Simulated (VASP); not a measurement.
# Band-edge properties of CuCl, part 6 of 9

Wanted: where the band edges of CuCl lie, how heavy the carriers are and how strain moves the gap. The start is a computed cell from the Materials Project.

VASP 6.6.1, plane waves and PAW; the level of theory is named at each step.

So far, least gap on mesh and path (eV): step 3 (bands on a dense mesh, LDA) 0.439; step 5 (bands with spin-orbit coupling, LDA, spin-orbit coupling) 0.383; step 8 (bands on the mesh of the strain series, LDA) 0.438.

**10. Bands of the strained cell, strain hydrostatic -0.5 %**

Level of this step: LDA; plane waves and PAW (Cu, Cl) (VASP).

The gap is read at the strained, relaxed geometry.

The input, INCAR:

```
SYSTEM = CuCl
PREC = Accurate
ENCUT = 400
EDIFF = 1E-06
NELM = 100
ISMEAR = 0
SIGMA = 0.02
LREAL = .FALSE.
ALGO = Normal
GGA = CA
NBANDS = 21
LASPH = .TRUE.
LORBIT = 11
LWAVE = .FALSE.
LCHARG = .FALSE.
KPAR = 4
ISIF = 2
```

The input, POSCAR:

```
CuCl
1.0
    1.9075732498      1.1013379286      3.0532172000
   -1.9075732498      1.1013379286      3.0532172000
    0.0000000000     -2.2026758581      3.0532172000
Cu Cl
1 1
Direct
    0.9896649830      0.9896649830      0.9896649830
    0.2433350170      0.2433350170      0.2433350170
```

The input, KPOINTS:

```
Automatic mesh
0
Gamma
10 10 10
0 0 0
```

The input, KPOINTS_OPT:

```
Line mode
16
Line-mode
Reciprocal
  0.00000000   0.00000000   0.00000000 GAMMA
  0.50000000   0.00000000   0.00000000 L

  0.50000000   0.00000000   0.00000000 L
  0.50000000   0.25340969  -0.25340969 B1

  0.74659031   0.50000000   0.25340969 B
  0.50000000   0.50000000   0.50000000 Z

  0.50000000   0.50000000   0.50000000 Z
  0.00000000   0.00000000   0.00000000 GAMMA

  0.00000000   0.00000000   0.00000000 GAMMA
  0.37670484   0.00000000  -0.37670484 X

  0.62329516   0.37670484   0.00000000 Q
  0.50000000   0.50000000   0.00000000 F

  0.50000000   0.50000000   0.00000000 F
  0.62329516   0.62329516   0.25340969 P1

  0.62329516   0.62329516   0.25340969 P1
  0.50000000   0.50000000   0.50000000 Z

  0.50000000   0.00000000   0.00000000 L
  0.74659031   0.37670484   0.37670484 P
```

Potentials, in the order of the species: Cu and Cl (LDA family, release 64).

Command:

```
mpirun -np 4 vasp_std
```

Output:

```text
[... set-up lines as in an earlier step ...]
 entering main loop
       N       E                     dE             d eps       ncg     rms          rms(c)
DAV:   1     0.110489214726E+03    0.11049E+03   -0.67469E+03  5089   0.888E+02
DAV:   2     0.186379112434E+01   -0.10863E+03   -0.95425E+02  5204   0.218E+02
DAV:   3    -0.779277214008E+01   -0.96566E+01   -0.94341E+01  5957   0.657E+01
DAV:   4    -0.799214722474E+01   -0.19938E+00   -0.19896E+00  5901   0.890E+00
DAV:   5    -0.799693962260E+01   -0.47924E-02   -0.47920E-02  6462   0.155E+00    0.580E+00
DAV:   6    -0.787490215161E+01    0.12204E+00   -0.12866E+00  5791   0.285E+01    0.347E+00
DAV:   7    -0.776110261388E+01    0.11380E+00   -0.39734E-01  5707   0.161E+01    0.194E+00
DAV:   8    -0.775489571006E+01    0.62069E-02   -0.12742E-02  7159   0.934E-01    0.435E-01
DAV:   9    -0.775396568948E+01    0.93002E-03   -0.22905E-03  6447   0.118E+00    0.440E-02
DAV:  10    -0.775397344864E+01   -0.77592E-05   -0.31067E-04  7051   0.244E-01    0.226E-02
DAV:  11    -0.775397776923E+01   -0.43206E-05   -0.12979E-05  7076   0.295E-02    0.107E-02
DAV:  12    -0.775397757401E+01    0.19522E-06   -0.16904E-07  3697   0.888E-03
   1 F= -.77539776E+01 E0= -.77539776E+01  d E =-.104615E-49
 Start KPOINTS_OPT (optional k-point list driver)
k-point batch [1-116\144]
       N       E                     dE             ncg
DAV:   1     0.127990719688E+05   -0.41001E+05     5181
DAV:   2     0.112481377170E+03   -0.12687E+05     5301
DAV:   3    -0.103968557189E+04   -0.11522E+04     5895
DAV:   4    -0.106352969257E+04   -0.23844E+02     5795
DAV:   5    -0.106409584249E+04   -0.56615E+00     6405
DAV:   6    -0.106411411908E+04   -0.18277E-01     6120
DAV:   7    -0.106411496331E+04   -0.84423E-03     6476
DAV:   8    -0.106411499889E+04   -0.35580E-04     5075
DAV:   9    -0.106411500028E+04   -0.13896E-05     3892
DAV:  10    -0.106411500057E+04   -0.28890E-06     3796
k-point batch [117-144\144]
       N       E                     dE             ncg
DAV:   1     0.461949808762E+05   -0.12406E+05     1237
DAV:   2     0.431344497925E+05   -0.30605E+04     1237
DAV:   3     0.428664566661E+05   -0.26799E+03     1427
DAV:   4     0.428607378762E+05   -0.57188E+01     1409
DAV:   5     0.428605992423E+05   -0.13863E+00     1545
DAV:   6     0.428605948432E+05   -0.43990E-02     1504
DAV:   7     0.428605946934E+05   -0.14980E-03     1574
DAV:   8     0.428605946874E+05   -0.60527E-05     1229
DAV:   9     0.428605946871E+05   -0.24021E-06      953
```

Wall time 90 s (4 MPI ranks of AMD EPYC 7R43, shared host); peak memory 0.67 GiB; 5.8 min of CPU time.

OUTCAR, selected parts (step 10):

```text
   NELECT =      18.0000    total number of electrons

 E-fermi :   4.0373

 k-point     1 :       0.0000    0.0000    0.0000
  band No.  band energies     occupation
    ...
      5       2.1852      2.00000
      6       2.1852      2.00000
      7       3.8067      2.00000
      8       3.8330      2.00000
      9       3.8330      2.00000
     10       4.3006      0.00000
     11      10.4338      0.00000
     12      10.4338      0.00000
     13      10.7395      0.00000
     14      15.7039      0.00000
    ...

  Total       -1.3562810     -1.3562810     -1.1257023      0.0000000      0.0000000     -0.0000000
  in kB      -56.4611217    -56.4611217    -46.8622751      0.0000000      0.0000000     -0.0000000
  external PRESSURE =     -53.2615061 kB  Pullay stress =       0.0000000 kB

 POSITION                                       TOTAL-FORCE (eV/Angst)
 -----------------------------------------------------------------------------------
      0.00000     -0.00000      9.06499         0.000000      0.000000     -0.001671
      0.00000     -0.00000      2.22886         0.000000     -0.000000      0.001671
 -----------------------------------------------------------------------------------
    total drift:                               -0.000000      0.000000     -0.000671

  FREE ENERGIE OF THE ION-ELECTRON SYSTEM (eV)
  ---------------------------------------------------
  free  energy   TOTEN  =        -7.7539775740 eV

  energy  without entropy=       -7.7539775740  energy(sigma->0) =       -7.75397757

[... 9 parts as in an earlier step ...]

[... 8 further parts left out ...]
```

This step gave:

```yaml
scf_cycles: 12
bands: 21
fermi_energy: 4.037 eV
pressure: -5.326 GPa
least_gap_on_mesh_and_path: 0.4676 eV
least_direct_gap_on_mesh_and_path: 0.4676 eV
```

Electronic bands along the path, in eV, zero at the valence-band top; v1 is the highest filled band, c1 the lowest empty one:

| point | v4 | v3 | v2 | v1 | c1 | c2 | c3 | c4 |
| --- | --- | --- | --- | --- | --- | --- | --- | --- |
| Γ | -1.65 | -0.03 | 0.00 | 0.00 | 0.47 | 6.60 | 6.60 | 6.91 |
| 0.53 of the way | -1.65 | -1.02 | -0.34 | -0.31 | 2.30 | 6.00 | 7.22 | 7.34 |
| L | -1.57 | -1.52 | -0.66 | -0.59 | 2.87 | 6.76 | 7.19 | 7.20 |
| 0.47 of the way | -1.62 | -1.47 | -1.02 | -0.73 | 4.10 | 5.64 | 7.04 | 8.25 |
| B1 | -1.75 | -1.46 | -1.25 | -0.89 | 4.98 | 5.37 | 7.36 | 7.76 |
| jump to B | -1.75 | -1.46 | -1.25 | -0.89 | 4.98 | 5.37 | 7.36 | 7.76 |
| 0.47 of the way | -1.61 | -1.43 | -1.04 | -0.78 | 4.18 | 5.43 | 7.03 | 8.31 |
| Z | -1.56 | -1.49 | -0.61 | -0.61 | 2.74 | 6.90 | 7.01 | 7.01 |
| 0.47 of the way | -1.65 | -0.98 | -0.31 | -0.31 | 2.26 | 6.08 | 7.14 | 7.14 |
| Γ | -1.65 | -0.03 | 0.00 | 0.00 | 0.47 | 6.60 | 6.60 | 6.91 |
| 0.47 of the way | -1.61 | -0.97 | -0.77 | -0.25 | 2.82 | 5.92 | 6.80 | 7.54 |
| X | -1.57 | -1.50 | -1.16 | -0.98 | 4.20 | 5.09 | 8.04 | 9.34 |
| jump to Q | -1.57 | -1.50 | -1.16 | -0.98 | 4.20 | 5.09 | 8.04 | 9.34 |
| 0.47 of the way | -1.58 | -1.50 | -1.17 | -1.13 | 3.66 | 4.67 | 8.48 | 10.31 |
| F | -1.53 | -1.45 | -1.24 | -1.22 | 3.30 | 4.48 | 8.73 | 11.04 |
| 0.53 of the way | -1.56 | -1.50 | -1.15 | -1.15 | 3.60 | 4.77 | 8.46 | 10.21 |
| P1 | -1.58 | -1.47 | -1.14 | -0.98 | 4.06 | 5.27 | 7.97 | 9.21 |
| 0.53 of the way | -1.59 | -1.45 | -0.90 | -0.73 | 3.65 | 5.73 | 7.35 | 7.66 |
| Z | -1.56 | -1.49 | -0.61 | -0.61 | 2.74 | 6.90 | 7.01 | 7.01 |
| jump to L | -1.57 | -1.52 | -0.66 | -0.59 | 2.87 | 6.76 | 7.19 | 7.20 |
| 0.47 of the way | -1.61 | -1.48 | -0.87 | -0.76 | 3.81 | 5.78 | 7.25 | 7.84 |
| P | -1.58 | -1.47 | -1.14 | -0.98 | 4.06 | 5.27 | 7.97 | 9.21 |

Of the projections kept (Cu, Cl), the largest for each band there; the rest of the weight can lie on other orbitals:

| point | v4 | v3 | v2 | v1 | c1 | c2 | c3 | c4 |
| --- | --- | --- | --- | --- | --- | --- | --- | --- |
| Γ | Cu 1.00 | Cu 0.77 | Cu 0.78 | Cu 0.78 | Cu 0.59 | Cu 0.99 | Cu 0.99 | Cu 1.00 |
| L | Cu 1.00 | Cu 0.99 | Cu 0.85 | Cu 0.84 | Cu 0.75 | Cl 0.72 | Cu 0.94 | Cu 0.92 |
| B1 | Cu 0.99 | Cu 1.00 | Cu 0.99 | Cu 0.94 | Cu 0.60 | Cu 0.62 | Cu 0.76 | Cu 0.54 |
| B | Cu 0.99 | Cu 1.00 | Cu 0.99 | Cu 0.94 | Cu 0.60 | Cu 0.62 | Cu 0.76 | Cu 0.54 |
| Z | Cu 1.00 | Cu 0.99 | Cu 0.85 | Cu 0.85 | Cu 0.77 | Cl 0.72 | Cu 0.94 | Cu 0.94 |
| Γ | Cu 1.00 | Cu 0.77 | Cu 0.78 | Cu 0.78 | Cu 0.59 | Cu 0.99 | Cu 0.99 | Cu 1.00 |

Between step 8 and this run (strain hydrostatic -0.5 %) the value for the least gap on mesh and path moves from 0.438 eV to 0.468 eV.

**11. Strained cell, atoms relaxed, strain hydrostatic 0.5 %**

Changes to INCAR since step 10:

```diff
@@ -10,3 +10,3 @@
 GGA = CA
-NBANDS = 21
+NBANDS = 15
 LASPH = .TRUE.
@@ -16,2 +16,5 @@
 KPAR = 4
+IBRION = 2
+NSW = 30
 ISIF = 2
+EDIFFG = -0.003
```

The input, POSCAR:

```
CuCl
1.0
    1.9267448402      1.1124066514      3.0839028000
   -1.9267448402      1.1124066514      3.0839028000
    0.0000000000     -2.2248133039      3.0839028000
Cu Cl
1 1
Direct
    0.9896649830      0.9896649830      0.9896649830
    0.2433350170      0.2433350170      0.2433350170
```

KPOINTS is that of step 10.

Command:

```
mpirun -np 4 vasp_std
```

Output:

```text
[... set-up lines as in an earlier step ...]
 entering main loop
       N       E                     dE             d eps       ncg     rms          rms(c)
DAV:   1     0.102721901189E+03    0.10272E+03   -0.72428E+03  3511   0.124E+03
DAV:   2     0.229197291724E-01   -0.10270E+03   -0.93780E+02  3746   0.246E+02
DAV:   3    -0.773213518323E+01   -0.77551E+01   -0.76469E+01  4510   0.743E+01
DAV:   4    -0.793498582407E+01   -0.20285E+00   -0.20268E+00  4140   0.118E+01
[...]
DAV:  11    -0.771327278341E+01   -0.62013E-05   -0.25342E-05  5563   0.647E-02    0.100E-02
DAV:  12    -0.771327099165E+01    0.17918E-05   -0.29536E-06  5241   0.231E-02    0.533E-03
DAV:  13    -0.771327086643E+01    0.12523E-06   -0.93591E-07  2769   0.196E-02
   1 F= -.77132709E+01 E0= -.77132709E+01  d E =-.771327E+01
[...]
N       E                     dE             d eps       ncg     rms          rms(c)
DAV:   1    -0.771327150034E+01   -0.50869E-06   -0.23093E-04  3795   0.107E-01    0.259E-03
DAV:   2    -0.771327212274E+01   -0.62240E-06   -0.67574E-06  5132   0.228E-02
   2 F= -.77132721E+01 E0= -.77132721E+01  d E =-.125632E-05
[...]
trial-energy change:   -0.000001  1 .order   -0.000001   -0.000001   -0.000001
 step:   4.0000(harm=  4.5077)  dis= 0.00071  next Energy=    -7.713274 (dE=-0.296E-05)
 reached required accuracy - stopping structural energy minimisation
```

The job ended after 48 s (4 MPI ranks; peak memory 0.52 GiB; 3 min of CPU time).

OUTCAR, selected parts (step 11):

```text
  Total       -1.6973530     -1.6973530     -1.4610621      0.0000000      0.0000000      0.0000000
  in kB      -68.5714021    -68.5714021    -59.0254807      0.0000000      0.0000000      0.0000000
  external PRESSURE =     -65.3894283 kB  Pullay stress =       0.0000000 kB

 POSITION                                       TOTAL-FORCE (eV/Angst)
 -----------------------------------------------------------------------------------
      0.00000     -0.00000      9.15627         0.000000     -0.000000      0.002869
      0.00000     -0.00000      2.25109         0.000000      0.000000     -0.002869
 -----------------------------------------------------------------------------------
    total drift:                               -0.000000      0.000000     -0.000041

  FREE ENERGIE OF THE ION-ELECTRON SYSTEM (eV)
  ---------------------------------------------------
  free  energy   TOTEN  =        -7.7132721227 eV

  energy  without entropy=       -7.7132721227  energy(sigma->0) =       -7.71327212

[... 2 parts as in an earlier step ...]

[... 2 further parts left out ...]
[key lines of the parts left out:]
E-fermi :   3.6774
```

Hardly anything moved in the relaxation; the energy changed by under 0.2 meV an atom.

**12. Bands of the strained cell, strain hydrostatic 0.5 %**

Changes to INCAR since step 11:

```diff
@@ -10,3 +10,3 @@
 GGA = CA
-NBANDS = 15
+NBANDS = 21
 LASPH = .TRUE.
@@ -16,5 +16,2 @@
 KPAR = 4
-IBRION = 2
-NSW = 30
 ISIF = 2
-EDIFFG = -0.003
```

The input, POSCAR:

```
CuCl
1.0
    1.9267448402      1.1124066514      3.0839028000
   -1.9267448402      1.1124066514      3.0839028000
    0.0000000000     -2.2248133039      3.0839028000
Cu Cl
1 1
Direct
    0.9896842062      0.9896842062      0.9896842062
    0.2433157938      0.2433157938      0.2433157938
```

KPOINTS is that of step 11.

KPOINTS_OPT is that of step 10.

Command:

```
mpirun -np 4 vasp_std
```

Output:

```text
[... set-up lines as in an earlier step ...]
 entering main loop
       N       E                     dE             d eps       ncg     rms          rms(c)
DAV:   1     0.110143833598E+03    0.11014E+03   -0.67447E+03  5102   0.881E+02
DAV:   2     0.202334478840E+01   -0.10812E+03   -0.95192E+02  5273   0.217E+02
DAV:   3    -0.773584964452E+01   -0.97592E+01   -0.95339E+01  5958   0.658E+01
DAV:   4    -0.793910299590E+01   -0.20325E+00   -0.20279E+00  5911   0.899E+00
[...]
DAV:  10    -0.771326789376E+01   -0.85939E-05   -0.29772E-04  7116   0.241E-01    0.219E-02
DAV:  11    -0.771327234874E+01   -0.44550E-05   -0.12504E-05  6753   0.261E-02    0.914E-03
DAV:  12    -0.771327213447E+01    0.21427E-06   -0.15400E-07  3875   0.989E-03
   1 F= -.77132721E+01 E0= -.77132721E+01  d E =-.147707E-20
 Start KPOINTS_OPT (optional k-point list driver)
k-point batch [1-116\144]
       N       E                     dE             ncg
DAV:   1     0.122213585737E+05   -0.40681E+05     5195
DAV:   2    -0.312579088532E+03   -0.12534E+05     5256
DAV:   3    -0.145503497255E+04   -0.11425E+04     5963
DAV:   4    -0.147984897682E+04   -0.24814E+02     5740
[...]
DAV:   8    -0.148046553911E+04   -0.26963E-04     4814
DAV:   9    -0.148046554034E+04   -0.12266E-05     3944
DAV:  10    -0.148046554057E+04   -0.23664E-06     3691
k-point batch [117-144\144]
       N       E                     dE             ncg
DAV:   1     0.466481641436E+05   -0.12124E+05     1272
DAV:   2     0.436366771825E+05   -0.30115E+04     1246
DAV:   3     0.433617565706E+05   -0.27492E+03     1431
DAV:   4     0.433557782335E+05   -0.59783E+01     1452
DAV:   5     0.433556415352E+05   -0.13670E+00     1537
DAV:   6     0.433556374582E+05   -0.40769E-02     1472
DAV:   7     0.433556372753E+05   -0.18291E-03     1612
DAV:   8     0.433556372709E+05   -0.44593E-05     1189
DAV:   9     0.433556372708E+05   -0.12213E-06      953
```

Wall time 93 s (4 MPI ranks); peak memory 0.74 GiB; 6.1 min of CPU time.

Parts of OUTCAR (step 12):

```text
  Total       -1.7160891     -1.7160891     -1.4808873      0.0000000      0.0000000      0.0000000
  in kB      -69.3283249    -69.3283248    -59.8264020      0.0000000      0.0000000      0.0000000
  external PRESSURE =     -66.1610172 kB  Pullay stress =       0.0000000 kB

 POSITION                                       TOTAL-FORCE (eV/Angst)
 -----------------------------------------------------------------------------------
      0.00000     -0.00000      9.15627         0.000000     -0.000000      0.003334
      0.00000     -0.00000      2.25109         0.000000      0.000000     -0.003334
 -----------------------------------------------------------------------------------
    total drift:                               -0.000000      0.000000      0.000043

  FREE ENERGIE OF THE ION-ELECTRON SYSTEM (eV)
  ---------------------------------------------------
  free  energy   TOTEN  =        -7.7132721345 eV

  energy  without entropy=       -7.7132721345  energy(sigma->0) =       -7.71327213

[... 2 parts as in an earlier step ...]

[... 1 further part left out ...]
[key lines of the parts left out:]
E-fermi :   3.6500
```

Electronic bands along the path, in eV, zero at the valence-band top; v1 is the highest filled band, c1 the lowest empty one:

```csv
point,v4,v3,v2,v1,c1,c2,c3,c4
Γ,-1.55,-0.03,0.00,0.00,0.41,6.61,6.61,6.90
0.47 of the way,-1.55,-0.83,-0.26,-0.24,1.99,5.96,7.15,7.29
L,-1.47,-1.43,-0.62,-0.56,2.82,6.63,7.18,7.19
0.47 of the way,-1.52,-1.38,-0.95,-0.69,4.01,5.62,6.95,8.19
B1,-1.64,-1.37,-1.17,-0.83,4.95,5.23,7.29,7.73
jump to B,-1.64,-1.37,-1.17,-0.83,4.95,5.23,7.29,7.73
0.53 of the way,-1.50,-1.35,-0.91,-0.70,3.83,5.57,7.00,8.00
Z,-1.47,-1.39,-0.57,-0.57,2.69,6.78,7.00,7.00
0.47 of the way,-1.55,-0.92,-0.29,-0.29,2.19,6.03,7.13,7.13
Γ,-1.55,-0.03,0.00,0.00,0.41,6.61,6.61,6.90
0.47 of the way,-1.51,-0.91,-0.72,-0.24,2.72,5.88,6.79,7.52
X,-1.47,-1.40,-1.09,-0.91,4.20,4.99,7.94,9.25
jump to Q,-1.47,-1.40,-1.09,-0.91,4.20,4.99,7.94,9.25
0.47 of the way,-1.48,-1.40,-1.10,-1.06,3.68,4.60,8.35,10.16
F,-1.44,-1.36,-1.15,-1.14,3.32,4.42,8.57,10.83
0.53 of the way,-1.47,-1.41,-1.08,-1.07,3.62,4.70,8.33,10.07
P1,-1.48,-1.38,-1.07,-0.92,4.05,5.17,7.88,9.12
0.47 of the way,-1.49,-1.35,-0.89,-0.71,3.76,5.57,7.25,7.80
Z,-1.47,-1.39,-0.57,-0.57,2.69,6.78,7.00,7.00
jump to L,-1.47,-1.43,-0.62,-0.56,2.82,6.63,7.18,7.19
0.47 of the way,-1.51,-1.38,-0.82,-0.71,3.73,5.75,7.15,7.81
P,-1.48,-1.38,-1.07,-0.92,4.05,5.17,7.88,9.12
```

Of the projections kept (Cu, Cl), the largest for each band there; the rest of the weight can lie on other orbitals:

```
point       v4       v3       v2       v1       c1       c2       c3       c4
    Γ  Cu 1.00  Cu 0.78  Cu 0.79  Cu 0.79  Cu 0.60  Cu 0.99  Cu 0.99  Cu 1.00
    L  Cu 1.00  Cu 0.99  Cu 0.86  Cu 0.85  Cu 0.75  Cl 0.72  Cu 0.94  Cu 0.93
   B1  Cu 0.99  Cu 1.00  Cu 0.99  Cu 0.94  Cu 0.60  Cu 0.62  Cu 0.76  Cu 0.51
    B  Cu 0.99  Cu 1.00  Cu 0.99  Cu 0.94  Cu 0.60  Cu 0.62  Cu 0.76  Cu 0.51
    Z  Cu 1.00  Cu 0.99  Cu 0.86  Cu 0.86  Cu 0.77  Cl 0.72  Cu 0.94  Cu 0.94
    Γ  Cu 1.00  Cu 0.78  Cu 0.79  Cu 0.79  Cu 0.60  Cu 0.99  Cu 0.99  Cu 1.00
```

Between step 8 and this run (strain hydrostatic 0.5 %) the value for the least gap on mesh and path moves from 0.438 eV to 0.411 eV.

**13. Strained cell, atoms relaxed, strain along x -0.5 %**

Changes to INCAR since step 12:

```diff
@@ -10,3 +10,3 @@
 GGA = CA
-NBANDS = 21
+NBANDS = 15
 LASPH = .TRUE.
@@ -16,2 +16,5 @@
 KPAR = 4
+IBRION = 2
+NSW = 30
 ISIF = 2
+EDIFFG = -0.003
```

The input, POSCAR:

```
CuCl
1.0
    1.9075732498      1.1068722900      3.0685600000
   -1.9075732498      1.1068722900      3.0685600000
    0.0000000000     -2.2137445810      3.0685600000
Cu Cl
1 1
Direct
    0.9896649830      0.9896649830      0.9896649830
    0.2433350170      0.2433350170      0.2433350170
```

KPOINTS is that of step 12.

Command:

```
mpirun -np 4 vasp_std
```

Output:

```text
[... set-up lines as in an earlier step ...]
 entering main loop
       N       E                     dE             d eps       ncg     rms          rms(c)
DAV:   1     0.102499354634E+03    0.10250E+03   -0.72215E+03  8530   0.124E+03
DAV:   2    -0.256449537021E-01   -0.10252E+03   -0.93870E+02  9146   0.248E+02
DAV:   3    -0.776955759122E+01   -0.77439E+01   -0.76321E+01 11037   0.746E+01
DAV:   4    -0.797162628981E+01   -0.20207E+00   -0.20192E+00  9977   0.118E+01
[...]
DAV:  11    -0.774184973318E+01   -0.61056E-05   -0.27113E-05 13614   0.707E-02    0.103E-02
DAV:  12    -0.774184787793E+01    0.18553E-05   -0.32037E-06 12897   0.229E-02    0.579E-03
DAV:  13    -0.774184769982E+01    0.17811E-06   -0.94758E-07  6654   0.217E-02
   1 F= -.77418477E+01 E0= -.77418477E+01  d E =-.774185E+01
[...]
2 F= -.77418583E+01 E0= -.77418583E+01  d E =-.105924E-04
[...]
3 F= -.77418809E+01 E0= -.77418809E+01  d E =-.331587E-04
[...]
4 F= -.77418819E+01 E0= -.77418819E+01  d E =-.341902E-04
[...]
5 F= -.77418887E+01 E0= -.77418887E+01  d E =-.410133E-04
[...]
reached required accuracy - stopping structural energy minimisation
```

The job ended after 3.2 min (4 MPI ranks; peak memory 0.75 GiB).

From OUTCAR (step 13):

```text
  Total       -1.4297679     -1.4785556     -1.2523124      0.0000000      0.0084144      0.0000000
  in kB      -58.9266171    -60.9373608    -51.6129477      0.0000000      0.3467911      0.0000000
  external PRESSURE =     -57.1589752 kB  Pullay stress =       0.0000000 kB

 POSITION                                       TOTAL-FORCE (eV/Angst)
 -----------------------------------------------------------------------------------
      0.00000      0.00309      9.11262         0.000000      0.000199      0.000104
      0.00000     -0.00309      2.23798         0.000000     -0.000199     -0.000104
 -----------------------------------------------------------------------------------
    total drift:                               -0.000000      0.000573     -0.000113

  FREE ENERGIE OF THE ION-ELECTRON SYSTEM (eV)
  ---------------------------------------------------
  free  energy   TOTEN  =        -7.7418887132 eV

  energy  without entropy=       -7.7418887132  energy(sigma->0) =       -7.74188871

[... 1 part as in an earlier step ...]

[... 3 further parts left out ...]
[key lines of the parts left out:]
E-fermi :   3.8849
```

The run keeps the 2 symmetry operations of its start, so it cannot find a distortion of lower symmetry.

Hardly anything moved in the relaxation; the energy changed by under 0.2 meV an atom.

(Part 6 of 9 ends here.)

[Lines on the potential files, build, host, timing and source positions are cut from VASP's logs without a mark.]

[Logs are printed without paths, hosts, clocks, repeated set-up lines and the standing remarks that a program may print on its own settings, such as how far it seeks lower states.]

[Hosts, paths, dates, database ids (printed as entryN), source tags and the programs' standing remarks are cut or masked in the printed files.]

[In band tables of VASP the shares of atoms and orbitals are scaled to a sum of 1 inside the atoms' spheres.]
